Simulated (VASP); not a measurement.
Write the native input for VASP 6.6.1 that does the following.

```yaml
Task: single point
Functional: PBEsol
Potentials_or_basis: VASP PAW PBE potentials, release 64 (Y_sv, B, Rh_pv)
Cutoff: 520 eV
k_mesh: 4 × 4 × 4
Occupations: gaussian, width 0.1 eV
Spin: no spin polarisation
Dipole_correction: no
Further_INCAR_settings: ALGO = Normal; EDIFF = 1e-06; NBANDS = 38
```

The structure of YBRh3 lies in POSCAR:

```
YBRh3
1.0
    4.1641000000      0.0000000000      0.0000000000
    0.0000000000      4.1641000000      0.0000000000
    0.0000000000      0.0000000000      4.1641000000
Y B Rh
1 1 3
Direct
    0.0038100000      0.9972500000      0.9890200000
    0.5076800000      0.4881100000      0.4596300000
    0.0200600000      0.4765300000      0.4618400000
    0.4963100000      0.9764792603      0.5141600000
    0.5208700000      0.5158400000      0.9844900000
```

These files were run (other wordings do the same):

INCAR

```
SYSTEM = YBRh3
PREC     = Accurate       ! precision mode
ENCUT    = 520            ! plane-wave cutoff, eV
EDIFF    = 1E-6           ! SCF threshold, eV
ISMEAR   = 0              ! smearing method
SIGMA    = 0.1            ! smearing width, eV
LREAL    = .FALSE.        ! projectors in reciprocal space
LASPH    = .TRUE.         ! aspherical terms in the spheres
NELM     = 80             ! most SCF steps
ALGO     = Normal         ! electronic algorithm
ISIF     = 2              ! what is computed and relaxed
LWAVE    = .FALSE.        ! write WAVECAR
LCHARG   = .FALSE.        ! write CHGCAR
GGA      = PS             ! functional
NBANDS   = 38             ! bands
```

KPOINTS

```
Automatic mesh
0
G
  4 4 4
  0 0 0
```

Potentials or basis: VASP PAW PBE potentials, release 64 (Y_sv, B, Rh_pv).

Command:

```bash
$ cat potpaw_PBE.64/Y_sv/POTCAR potpaw_PBE.64/B/POTCAR potpaw_PBE.64/Rh_pv/POTCAR > POTCAR
$ mpirun -np 1 vasp_std > vasp.out
```

It gave:

```
Pressure      : -0.3 GPa
Largest force : 1.497 eV/Å
```

Caveat: the k points lie up to 0.38 Å⁻¹ apart; the PAW data sets were made with another functional, which shifts forces and pressure a little.

Run time: 32 s on 1 thread of Intel(R) Xeon(R) 6975P-C (Granite Rapids), with other jobs on the host, peak memory 0.24 GiB.
